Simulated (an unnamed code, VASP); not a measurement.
# MgO: VASP beside the unnamed code, part 2 of 2

One calculation is typed for both programs; each brings its own data sets. How far apart do they land? The cell is taken from a series of runs on this material, whose earlier steps may have relaxed, scaled, displaced or heated it; both programs get it as it stands.

VASP 6.6.1 and the unnamed code.

So far: The starting structure; VASP: zone-centre phonons, LDA.

## (3) the unnamed code: zone-centre phonons, LDA

Level of this step: the unnamed code beside VASP: Kohn-Sham DFT, plane waves, LDA (unnamed code).

Unnamed-code runs on norm-conserving files, of PseudoDojo where its log says so.

The same cell, functional (in two slightly different forms) and mesh now go to the unnamed code.

File input.yaml:

```yaml
crystal:
  lattice:
    - [2.8710373216, 0.0, 0.0]
    - [-1.4355186611, 2.4863912556, 0.0]
    - [0.0, 0.0, 2.623841066]
  atoms:
    - { symbol: Mg, position: [0.0, 0.0, 0.0] }
    - { symbol: O, position: [0.3333333333, 0.6666666667, 0.5] }
kpoints:
  mp_grid: { grid: [9, 9, 8] }
hamiltonian:
  xc: lda
  pseudopotentials: { kind: nc, accuracy: standard }
scf:
  occupations: { method: fixed }
output:
  eigenvalues: true
basis:
  ecutwfc: 1142.878
phonons:
  method: dfpt
  dielectric: true
  rigid_motions: translations
```

Started as:

```sh
$ dft run input.yaml --threads 4 --pin off --max-ram 8192MiB --backend cpu --events-out ev --progress --plain --runs-dir out
```

The log of the run:

```text
Warning: basis.ecutwfc = 1142.878 eV is below the records' recommended 1142.878222 eV, and the density's cutoff is lower with it unless basis.ecutrho_ratio is high enough to keep the records' density cutoff: compare with a run at a higher cutoff
Engine: dft, aarch64-unknown-linux-gnu
Pseudopotentials: kind: nc
Pseudopotential: Mg, nc, valence charge 10, recommended cutoff 1142.878222 eV (normal), Mg.nc.paw (PseudoDojo's, or run here from an input of PseudoDojo's; its table is named by hamiltonian.pseudopotentials.accuracy)
Pseudopotential: O, nc, valence charge 6, recommended cutoff 1142.878222 eV (normal), O.nc.paw (PseudoDojo's, or run here from an input of PseudoDojo's; its table is named by hamiltonian.pseudopotentials.accuracy)
Functional definition: SPW92
  exchange = slater_x
  correlation = pw_c
Crystal: 2 atoms, lattice volume = 18.730 Å³
Basis set: ecut = 1142.878 eV, 1629 PW (Γ), exchange–correlation on 64×64×60 points (8 copies of the dense FFT grid, shifted against one another)
Bands: 12, of which v1, the nominal top of the filled ones, is band 8 counted from 1 (7 counted from 0)
Symmetry: 12 space group operations
k-points: 185 of 648 (irreducible under 2 space group operations, time reversal used)
Non-local potential: Mg, projectors of the file, l = 0: 2, l = 1: 2
Non-local potential: O, projectors of the file, l = 0: 2, l = 1: 2, l = 2: 1
Initial density: superposition of atomic densities (chi_scale 0.1, normalization cell, long waves kept (reshape's long-wave potential 0.00 eV rms))
Initial wavefunctions: pseudopotential atomic-orbital guess
Functional: x = slater, c = lda
SCF iter   1: F=—  HF=-2065.498164 eV  |F-HF|=—  |Δ(HF+E_count)|=         —  Δρ=9.35e-2  dr2=7.83e-1  ethr=3.10e-3  ⟨swp⟩=5.4  Hψ=11790  notcnv=0  defer=367
preconditioner: auto → none  [insulator: Δε(μ)=3.599 eV  Ē_g=18.129 eV  n_scr=8 (ndim 8)  ℏωp=24.3 eV  f_vac=0.000  ε∞_Penn≈2.8]
SCF iter   2: F=—  HF=-2065.155594 eV  |F-HF|=—  |Δ(HF+E_count)|=   3.43e-1  Δρ=3.16e-2  dr2=9.49e-2  ethr=3.10e-3  ⟨swp⟩=2.5  Hψ=5040  notcnv=0  defer=366
SCF iter   3: F=—  HF=-2065.122904 eV  |F-HF|=—  |Δ(HF+E_count)|=   3.27e-2  Δρ=6.91e-3  dr2=3.58e-3  ethr=5.93e-4  ⟨swp⟩=2.2  Hψ=3757  notcnv=0  defer=368
SCF iter   4: F=—  HF=-2065.123315 eV  |F-HF|=—  |Δ(HF+E_count)|=   4.11e-4  Δρ=4.68e-3  dr2=2.91e-3  ethr=2.24e-5  ⟨swp⟩=2.2  Hψ=3363  notcnv=0  defer=370
SCF iter   5: F=—  HF=-2065.122471 eV  |F-HF|=—  |Δ(HF+E_count)|=   8.44e-4  Δρ=2.71e-4  dr2=4.16e-6  ethr=1.82e-5  ⟨swp⟩=2.0  Hψ=3129  notcnv=0  defer=370
SCF iter   6: F=—  HF=-2065.122467 eV  |F-HF|=—  |Δ(HF+E_count)|=   4.09e-6  Δρ=3.42e-5  dr2=1.06e-7  ethr=2.60e-8  ⟨swp⟩=2.1  Hψ=3004  notcnv=0  defer=178
SCF iter   7: F=—  HF=-2065.122470 eV  |F-HF|=—  |Δ(HF+E_count)|=   3.39e-6  Δρ=5.58e-6  dr2=8.08e-10  ethr=6.61e-10  ⟨swp⟩=2.2  Hψ=3307  notcnv=0  defer=3
SCF iter   8: F=-2065.122470 eV  HF=-2065.122470 eV  |F-HF|=1.82e-12  |Δ(HF+E_count)|=  3.71e-10  Δρ=3.47e-7  dr2=5.27e-12  ethr=1.00e-12  ⟨swp⟩=8.3  Hψ=13214  notcnv=0
SCF 1 converged in 8 iterations: F = -2065.122470 eV  dr2 = 5.27e-12
NSCF: frozen V_eff on 4 k-points
DFPT response loops at Γ: preconditioner auto → none (the input reference at scf.mixing.eps_inf says where Resta's filter doesn't serve); β = 0.50; Broyden in place of MSR1
── the response to a field inside a basis, on 12×12×12 k-points: an SCF that follows is theirs, and a resumed run solves both again ──
Bands: 9, of which v1, the nominal top of the filled ones, is band 8 counted from 1 (7 counted from 0)
k-points: 252 of 1728 (irreducible under 4 space group operations, time reversal used)
Initial density: handed on by an earlier stage of this run
Initial wavefunctions: pseudopotential atomic-orbital guess (no wavefunctions were taken with the density)
Eigensolver: Dense (252 Hₖ)
SCF iter   1: F=—  HF=-2065.120345 eV  |F-HF|=—  |Δ(HF+E_count)|=         —  Δρ=1.21e-4  dr2=2.00e-7  ethr=1.00e-1
preconditioner: auto → none  [insulator: Δε(μ)=3.823 eV  Ē_g=12.775 eV  n_scr=8 (ndim 8)  ℏωp=24.3 eV  f_vac=0.000  ε∞_Penn≈4.6]
SCF iter   2: F=-2065.120345 eV  HF=-2065.120345 eV  |F-HF|=1.04e-7  |Δ(HF+E_count)|=   3.18e-7  Δρ=6.02e-5  dr2=4.70e-8  ethr=1.25e-9
SCF 1 converged in 2 iterations: F = -2065.120345 eV  dr2 = 4.70e-8
DFPT response loops at Γ: mixed as the last ones told, above
WARN: field response: ε∞ stands inside a basis, on 12×12×12 points; the force constants stand on the 9×9×8 k-mesh, whose period is 13.27 times the interband length at k = (0.0000, 0.0000, 0.0000), direct gap 3.930 eV, under 14: take them and everything formed from them as unconverged, and compare with a denser kpoints.mp_grid
SCF converged after 8 iterations
Free energy (F): -2065.122470 eV
Harris-Foulkes:  -2065.122470 eV  (|F-HF|=1.82e-12)
Internal energy: -2065.122470 eV  (E = F + TS)
E sigma→0 (E₀):  -2065.122470 eV
Fermi energy:    8.305230 eV
--- Per-component energies (eV) ---
  E_band       = -297.007317
  E_kinetic    = 1228.656001
  E_local      = -1686.768641  (includes V_loc(G=0)·N_el)
  E_nonlocal   = -569.056836
  E_hartree    = 568.290277
  E_xc         = -324.967666
  E_vxc        = -406.418427  (∫ρ·V_xc dr)
  E_ewald      = -1281.275605
  E_smearing   = -0.000000  (= −TS)
  E_closure    = 0.000000  (closes the sum)
  Σ components = -2065.122470   (vs F -2065.122470, Δ=0.00e0)
--- Band table (eV; the first three rows and the last of 185) ---
  k-point 0: bands = [... 4 lower, -9.1523, 7.6793, 7.6793, 7.8776, 11.8076, 20.3008, 24.2776, 24.2776]
  k-point 1: bands = [... 4 lower, -8.9896, 6.7462, 7.7543, 7.7543, 12.6392, 20.4923, 24.4808, 24.4808]
  k-point 2: bands = [... 4 lower, -8.5631, 4.7882, 7.9414, 7.9414, 14.0777, 20.3074, 25.0658, 25.0658]
  k-point 184: bands = [... 4 lower, -7.1255, 4.0976, 5.4237, 6.8838, 14.9126, 21.1379, 21.2717, 22.8189]
--- Phonons (Γ-DFPT): 4 representative perturbations + reference, on 185 of 648 k-points (Σ response iterations 12) ---
  k mesh reduced under 2 symmetry operations, with k and −k counted as one. Each operation leaves every solved perturbation unchanged. A smaller set is not considered because the run solves the response to a homogeneous field
  ASR residual: 3.085e-4 → 0.000e0 eV/Å²; symmetrization residual: 7.561e-6 eV/Å²
  ASR residual per site (eV/Å²): 1.26e-4 3.09e-4
  Γ frequencies (cm⁻¹): 0.00 0.00 0.00 346.40 346.40 358.14
  ε∞ (high-frequency dielectric tensor):
        3.352363    -0.000000     0.000000
       -0.000000     3.352363     0.000000
        0.000000     0.000000     3.413833
  ε⁰ (static dielectric tensor: ions relaxed, cell fixed):
       12.201611     0.000000     0.000000
        0.000000    12.201611     0.000000
        0.000000     0.000000    12.701890
  ε⁰ − ε∞ (ionic part):
        8.849248     0.000000     0.000000
        0.000000     8.849248     0.000000
        0.000000     0.000000     9.288058
  softest optical mode at Γ: 346.40 cm⁻¹; the repairs (sum rule, projections) moved no ω² at Γ by more than (2.45 cm⁻¹)²
  Born effective charges Z* (e; rows j = field, columns β = displacement):
    site 0:
         1.97478    0.00000    0.00000
         0.00000    1.97478    0.00000
         0.00000    0.00000    2.09171
    site 1:
        -1.97478   -0.00000    0.00000
        -0.00000   -1.97478    0.00000
         0.00000    0.00000   -2.09171
  Z* charge neutrality: 5.640e-4 e pre-enforcement
  solved inside a basis spanned on kpoints, on 12×12×12 k-points, its susceptibility summed on 14×14×14: ε∞ is read to err by 7.9e-3, Z* by 1.1e-2 e (field_mesh: kpoints solves on kpoints); Z* is corrected for what the basis lacks
  optical modes at Γ without the LO–TO term, one row a degenerate level:
      ω (cm⁻¹)  modes    IR ((D/Å)²/amu)
        346.40      2            18.6504
        358.14      1            10.4622
  optical modes at Γ + LO–TO along q̂ = [1.0000, 0.0000, 0.0000]:
      ω (cm⁻¹)  modes    IR ((D/Å)²/amu)
        346.40      1             9.3252
        358.14      1            10.4622
        660.87      1             9.3252
  optical modes at Γ + LO–TO along q̂ = [0.0000, 1.0000, 0.0000]:
      ω (cm⁻¹)  modes    IR ((D/Å)²/amu)
        346.40      1             9.3252
        358.14      1            10.4622
        660.87      1             9.3252
  optical modes at Γ + LO–TO along q̂ = [0.0000, 0.0000, 1.0000]:
      ω (cm⁻¹)  modes    IR ((D/Å)²/amu)
        346.40      2            18.6504
        690.83      1            10.4622
```

Run time: 30 s. Hardware: 4 threads of Arm Neoverse V2, shared host; peak memory 0.88 GiB.

## (4) Differences

Known differences besides the potentials themselves: the two LDA forms differ slightly; fixed occupations in the unnamed code, narrow Gaussian smearing in VASP; VASP's response is taken on the typed mesh, the unnamed code refines its own for the field response alone; the data sets hold 16 valence electrons in the unnamed code (on norm-conserving files, of PseudoDojo where its log says so) and 8 in VASP; the cutoff is 1142.88 eV in the unnamed code and 600 eV in VASP; VASP's log shows a relativistic correction to its local exchange, the unnamed code's none. Total energies have different zeros and are not compared.

The two programs side by side:

```
                                     quantity  unnamed  VASP  difference
                                        ε∞ xx    3.35   3.30     +1.74 %
                                        ε∞ yy    3.35   3.30     +1.74 %
                                        ε∞ zz    3.41   3.36     +1.64 %
Born charge of Mg1 (mean of the diagonal) (e)    2.01   2.00       +0.02
 Born charge of O2 (mean of the diagonal) (e)   -2.01  -2.00       -0.02
                   optical mode 1 to 2 (cm⁻¹)   346.4  349.1     -0.78 %
                        optical mode 3 (cm⁻¹)   358.1  361.2     -0.85 %
```

Modes are paired by rising frequency, not by their patterns, so a pair may set unlike modes beside each other; they are those without the splitting of longitudinal modes.

## (5) What came out

```
r.m.s. difference of the optical zone-centre modes, each program's sorted by frequency (zone-centre phonons, LDA) : 2.9 cm⁻¹
difference in ε∞ xx (zone-centre phonons, LDA)                                                                    : +1.7 %
```

In words: The r.m.s. difference of the optical zone-centre modes, each program's sorted by frequency is 2.9 cm⁻¹ (zone-centre phonons, LDA). The data sets hold unlike numbers of valence electrons (16 in the unnamed code and 8 in VASP), so part of the differences may come from the potentials. Among the rows given in per cent, the largest difference of the zone-centre phonons, LDA pair is in ε∞ xx, +1.7 %. Such differences can come from data sets, numerical settings and the points named under the comparisons, not from the functional's error against experiment.

[Lines on the potential files, build, host, timing and source positions are cut from VASP's logs without a mark.]

[Logs are printed without paths, hosts, clocks, repeated set-up lines and the standing remarks that a program may print on its own settings, such as how far it seeks lower states.]

[Hosts, paths, dates, database ids (printed as entryN), source tags and the programs' standing remarks are cut or masked in the printed files.]

[VASP runs that did not converge can be left out without a line of their own.]
